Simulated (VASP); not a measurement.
# ZrSe3 (P2_1/m) in VASP: single point with r2SCAN

Aim: the single point of ZrSe3 with r2SCAN.

All numbers are computed with VASP 6.6.1; they aren't measurements. Logs are shortened: lines on timing, memory, paths and dates and some standing lists are left out, and cuts for length are marked.

**1. The cell of the first run**

Symmetry: P2_1/m, No. 11, monoclinic system. The conventional cell has a = 5.500 Å, b = 3.781 Å, c = 9.735 Å, α = 90.00°, β = 97.61°, γ = 90.00°. Within 3.6 Å of Zr (site symmetry m) lie 8 Se at 2.74 to 2.91 Å. Within 3.6 Å of Se (site symmetry m) lie 4 Zr at 2.74 to 2.91 Å and 8 Se at 3.49 to 3.59 Å. Within 3.2 Å of Se (site symmetry m) lie 2 Se at 2.34 to 3.16 Å and 2 Zr at 2.76 Å. Within 3.2 Å of Se (site symmetry m) lie 2 Se at 2.34 to 3.16 Å and 2 Zr at 2.76 Å.

**2. Single point, r2SCAN**

The input, POSCAR:

```
ZrSe3
1.0
    5.5000495092      0.0000000000     -0.0111785677
    0.0000000000      3.7811203329      0.0000000000
   -1.2690214003      0.0000000000      9.6517683427
Zr Se
2 6
Direct
    0.2855244907      0.2500000000      0.6523458770
    0.7144755093      0.7500000000      0.3476541230
    0.7626226820      0.2500000000      0.5529194358
    0.2373773180      0.7500000000      0.4470805642
    0.4606321260      0.2500000000      0.1797260212
    0.5393678740      0.7500000000      0.8202739788
    0.8859519988      0.2500000000      0.1775317961
    0.1140480012      0.7500000000      0.8224682039
```

The input, INCAR.step1:

```
SYSTEM = ZrSe3
  PREC = Accurate
  ENCUT = 520
  ISMEAR = 0
  SIGMA = 0.01
  LREAL = .False.
  LASPH = .True.
  NELM = 100
  NBANDS = 40
  GGA = PE
  ALGO = Normal
  EDIFF = 1E-4
  LWAVE = .True.
  LCHARG = .False.
  LUSENCCL = .False.
```

The input, INCAR.step2:

```
SYSTEM = ZrSe3
  PREC = Accurate
  ENCUT = 520
  EDIFF = 1E-6
  ISMEAR = 0
  SIGMA = 0.01
  LREAL = .False.
  LASPH = .True.
  NELM = 100
  ALGO = Normal
  ISIF = 2
  LWAVE = .False.
  LCHARG = .False.
  METAGGA = R2SCAN
  LMIXTAU = .True.
  NBANDS = 40
  ISTART = 1
  LUSENCCL = .False.
```

The input, KPOINTS:

```
Automatic mesh
0
Gamma
  4 4 2
  0 0 0
```

Potentials or basis: VASP PAW PBE potentials, release 64 (Zr_sv, Se).

On the command line:

```console
> cat potpaw_PBE.64/Zr_sv/POTCAR potpaw_PBE.64/Se/POTCAR > POTCAR
> cp INCAR.step1 INCAR
> mpirun -np 1 vasp_std > vasp.out
> cp INCAR.step2 INCAR
> mpirun -np 1 vasp_std > vasp.out
```

OUTCAR:

```text
SYSTEM = ZrSe3
   PREC = Accurate
   ENCUT = 520
   EDIFF = 1E-6
   ISMEAR = 0
   LREAL = .False.
   LASPH = .True.
   NELM = 100
   ISIF = 2
   METAGGA = R2SCAN
   ISTART = 1

 ion  position               nearest neighbor table
   1  0.286  0.250  0.652-   4 2.74   4 2.74   6 2.76   6 2.76   8 2.76   8 2.76   3 2.91   3 2.91

   2  0.714  0.750  0.348-   3 2.74   3 2.74   5 2.76   5 2.76   7 2.76   7 2.76   4 2.91   4 2.91

   3  0.763  0.250  0.553-   2 2.74   2 2.74   1 2.91   1 2.91
   4  0.237  0.750  0.447-   1 2.74   1 2.74   2 2.91   2 2.91
   5  0.461  0.250  0.180-   7 2.34   2 2.76   2 2.76
   6  0.539  0.750  0.820-   8 2.34   1 2.76   1 2.76
   7  0.886  0.250  0.178-   5 2.34   2 2.76   2 2.76
   8  0.114  0.750  0.822-   6 2.34   1 2.76   1 2.76

  LATTYP: Found a simple monoclinic cell.
 ALAT       =     5.5000608691
 B/A-ratio  =     0.6874688159
 C/A-ratio  =     1.7699507384
 COS(beta)  =    -0.1323736071

  Lattice vectors:

 A1 = (   5.5000495092,   0.0000000000,  -0.0111785677)
 A2 = (   0.0000000000,   3.7811203329,   0.0000000000)
 A3 = (  -1.2690214003,   0.0000000000,   9.6517683427)

Analysis of symmetry for initial positions (statically):
=====================================================================
 Subroutine PRICEL returns:
 Original cell was already a primitive cell.

 Routine SETGRP: Setting up the symmetry group for a
 simple monoclinic supercell.

 Subroutine GETGRP returns: Found  4 space group operations
 (whereof  2 operations were pure point group operations)
 out of a pool of  4 trial point group operations.

The static configuration has the point symmetry S_2 .
 The point group associated with its full space group is C_2h.

Analysis of symmetry for dynamics (positions and initial velocities):
=====================================================================
 Subroutine PRICEL returns:
 Original cell was already a primitive cell.

 Routine SETGRP: Setting up the symmetry group for a
 simple monoclinic supercell.

 Subroutine GETGRP returns: Found  4 space group operations
 (whereof  2 operations were pure point group operations)
 out of a pool of  4 trial point group operations.

The dynamic configuration has the point symmetry S_2 .
 The point group associated with its full space group is C_2h.

[... 105 lines left out ...]
   EDIFFG = 0.1E-04   stopping-criterion for IOM
   NSW    =      0    number of steps for IOM
   IBRION =     -1    ionic relax: 0-MD 1-quasi-New 2-CG
   NFREE  =      0    steps in history (QN), initial steepest desc. (CG)
   ISIF   =      2    stress and relaxation
   ISYM   =      2    0-nonsym 1-usesym 2-fastsym
   POTIM  = 0.5000    time-step for ionic-motion
   TEBEG  =    0.0;   TEEND  =   0.0 temperature during run
   PSTRESS=    0.0 pullay stress
   NELECT =      60.0000    total number of electrons
   NUPDOWN=      -1.0000    fix difference up-down
   EMIN   =  10.00;   EMAX   =-10.00  energy-range for DOS
   EFERMI =   0.00;   METHOD = LEGACY
   ISMEAR =     0;   SIGMA  =   0.01  broadening in eV -4-tet -1-fermi 0-gaus
   EFERMI_NEDOS =   21; number of points for ismear=-14 and -15
   IALGO  =     38    algorithm
   IMIX   =      4    mixing-type and parameters
     AMIX     =   0.40;   BMIX     =  1.00
     AMIX_MAG =   1.60;   BMIX_MAG =  1.00
  volume/ion in A,a.u.               =      25.08       169.27
  Fermi-wavevector in a.u.,A,eV,Ry     =   1.094710  2.068703 16.305100  1.198391
  Thomas-Fermi vector in A             =   2.231020
   LORBIT       =      0    0 simple, 1 ext, 2 COOP (PROOUT), +10 PAW based schemes
   METAGGA = R2SCAN    functional components
   LHFCALC =     F    Hartree Fock is set to
   AEXX    =    0.0000 exact exchange contribution
   IVDW    =     0    specifies the selected vdW correction
   LEPSILON=     F    determine dielectric tensor
   LRPA    =     F    only Hartree local field effects (RPA)
 non-spin polarized calculation
 Gauss-broadening in eV      SIGMA  =   0.01
  energy-cutoff  :      520.00
  volume of cell :      200.67
 maximum number of plane-waves:      5438
 NGX is ok and might be reduce to    42
   NGX = 21   NGY = 15   NGZ = 37

 number of electron      60.0000000 magnetization

 Free energy of the ion-electron system (eV)
  ---------------------------------------------------
  ext. energy  EPLUGINS =         0.00000000
  ---------------------------------------------------
  free energy    TOTEN  =      -141.21029929 eV

  energy without entropy =     -141.21029929  energy(sigma->0) =     -141.21029929

 E-fermi :   3.9392     XC(G=0):  -9.9471

 val. band max:        3.8852088908   @ k =   0.0000   0.0000   0.0000
 cond. band min:       4.7357374455   @ k =   0.5000   0.0000   0.0000
 fundamental gap:      0.8505285548
 Fermi energy:         3.9392343048

 k-point     1 :       0.0000    0.0000    0.0000
  band No.  band energies     occupation
      1     -46.9198      2.00000
      2     -46.9183      2.00000
      3     -24.3269      2.00000
      4     -24.3031      2.00000
      5     -24.2162      2.00000
      6     -24.2107      2.00000
[... 763 lines left out ...]
     39       8.3376      0.00000
     40       8.3376      0.00000

------------------------ aborting loop because EDIFF is reached ----------------------------------------

  FORCE on cell =-STRESS in cart. coord.  units (eV):
  Direction    XX          YY          ZZ          XY          YZ          ZX
  --------------------------------------------------------------------------------------
  -------------------------------------------------------------------------------------
  Total        0.0226547      0.4323006     -0.1011493      0.0000000      0.0000000     -0.0002773
  in kB        0.1808800      3.4515844     -0.8075986      0.0000000      0.0000000     -0.0022144
  external PRESSURE =       0.9416219 kB  Pullay stress =       0.0000000 kB

 VOLUME and BASIS-vectors are now :
 -----------------------------------------------------------------------------
  energy-cutoff  :      520.00
  volume of cell :      200.67
      direct lattice vectors                 reciprocal lattice vectors
     5.500049509  0.000000000 -0.011178568     0.181865145 -0.000000000  0.023911759
     0.000000000  3.781120333  0.000000000    -0.000000000  0.264471879 -0.000000000
    -1.269021400  0.000000000  9.651768343     0.000210634 -0.000000000  0.103635651

 POSITION                                       TOTAL-FORCE (eV/Angst)
 -----------------------------------------------------------------------------------
      0.74256      0.94528      6.29310         0.000529      0.000000     -0.002859
      3.48847      2.83584      3.34749        -0.000529     -0.000000      0.002859
      3.49280      0.94528      5.32813         0.000338     -0.000000     -0.007366
      0.73823      2.83584      4.31246        -0.000338     -0.000000      0.007366
      2.30542      0.94528      1.72952        -0.017594      0.000000      0.007985
      1.92560      2.83584      7.91107         0.017594     -0.000000     -0.007985
      4.64749      0.94528      1.70359         0.017692     -0.000000      0.006655
     -0.41646      2.83584      7.93700        -0.017692     -0.000000     -0.006655
 -----------------------------------------------------------------------------------
    total drift:                                0.000000     -0.000000      0.000000

  FREE ENERGIE OF THE ION-ELECTRON SYSTEM (eV)
  ---------------------------------------------------
  free  energy   TOTEN  =      -141.2102992871 eV

  energy  without entropy=     -141.2102992871  energy(sigma->0) =     -141.21029929
```

OUTCAR.step1:

```text
SYSTEM = ZrSe3
   PREC = Accurate
   ENCUT = 520
   ISMEAR = 0
   LREAL = .False.
   LASPH = .True.
[... 1017 lines left out ...]
      1.92560      2.83584      7.91107         0.380956      0.000000     -0.018690
      4.64749      0.94528      1.70359         0.382328     -0.000000      0.009087
     -0.41646      2.83584      7.93700        -0.382328      0.000000     -0.009087
 -----------------------------------------------------------------------------------
    total drift:                                0.000000     -0.000000      0.000000

  FREE ENERGIE OF THE ION-ELECTRON SYSTEM (eV)
  ---------------------------------------------------
  free  energy   TOTEN  =       -46.5235047737 eV

  energy  without entropy=      -46.5235047737  energy(sigma->0) =      -46.52350477
```

Wall time 2.2 min (1 × NVIDIA H100 80GB with 1 thread of AMD EPYC 7R13 (Zen 3), shared host); peak memory 1.4 GiB.

What came out:

```yaml
Free_energy: -141.2103 eV
Pressure: 0.1 GPa
Largest_force: 0.019 eV/Å
Band_gap_on_the_k_mesh: 0.85 eV (least direct gap 1.03 eV)
```

Forces in eV/Å, atoms in the order of the input:
```
Zr   0.001  0.000 -0.003
Zr  -0.001  0.000  0.003
Se   0.000  0.000 -0.007
Se   0.000  0.000  0.007
Se  -0.018  0.000  0.008
Se   0.018  0.000 -0.008
Se   0.018  0.000  0.007
Se  -0.018  0.000 -0.007
```

Caveat: the PAW data sets were made with another functional, which shifts forces and pressure a little.
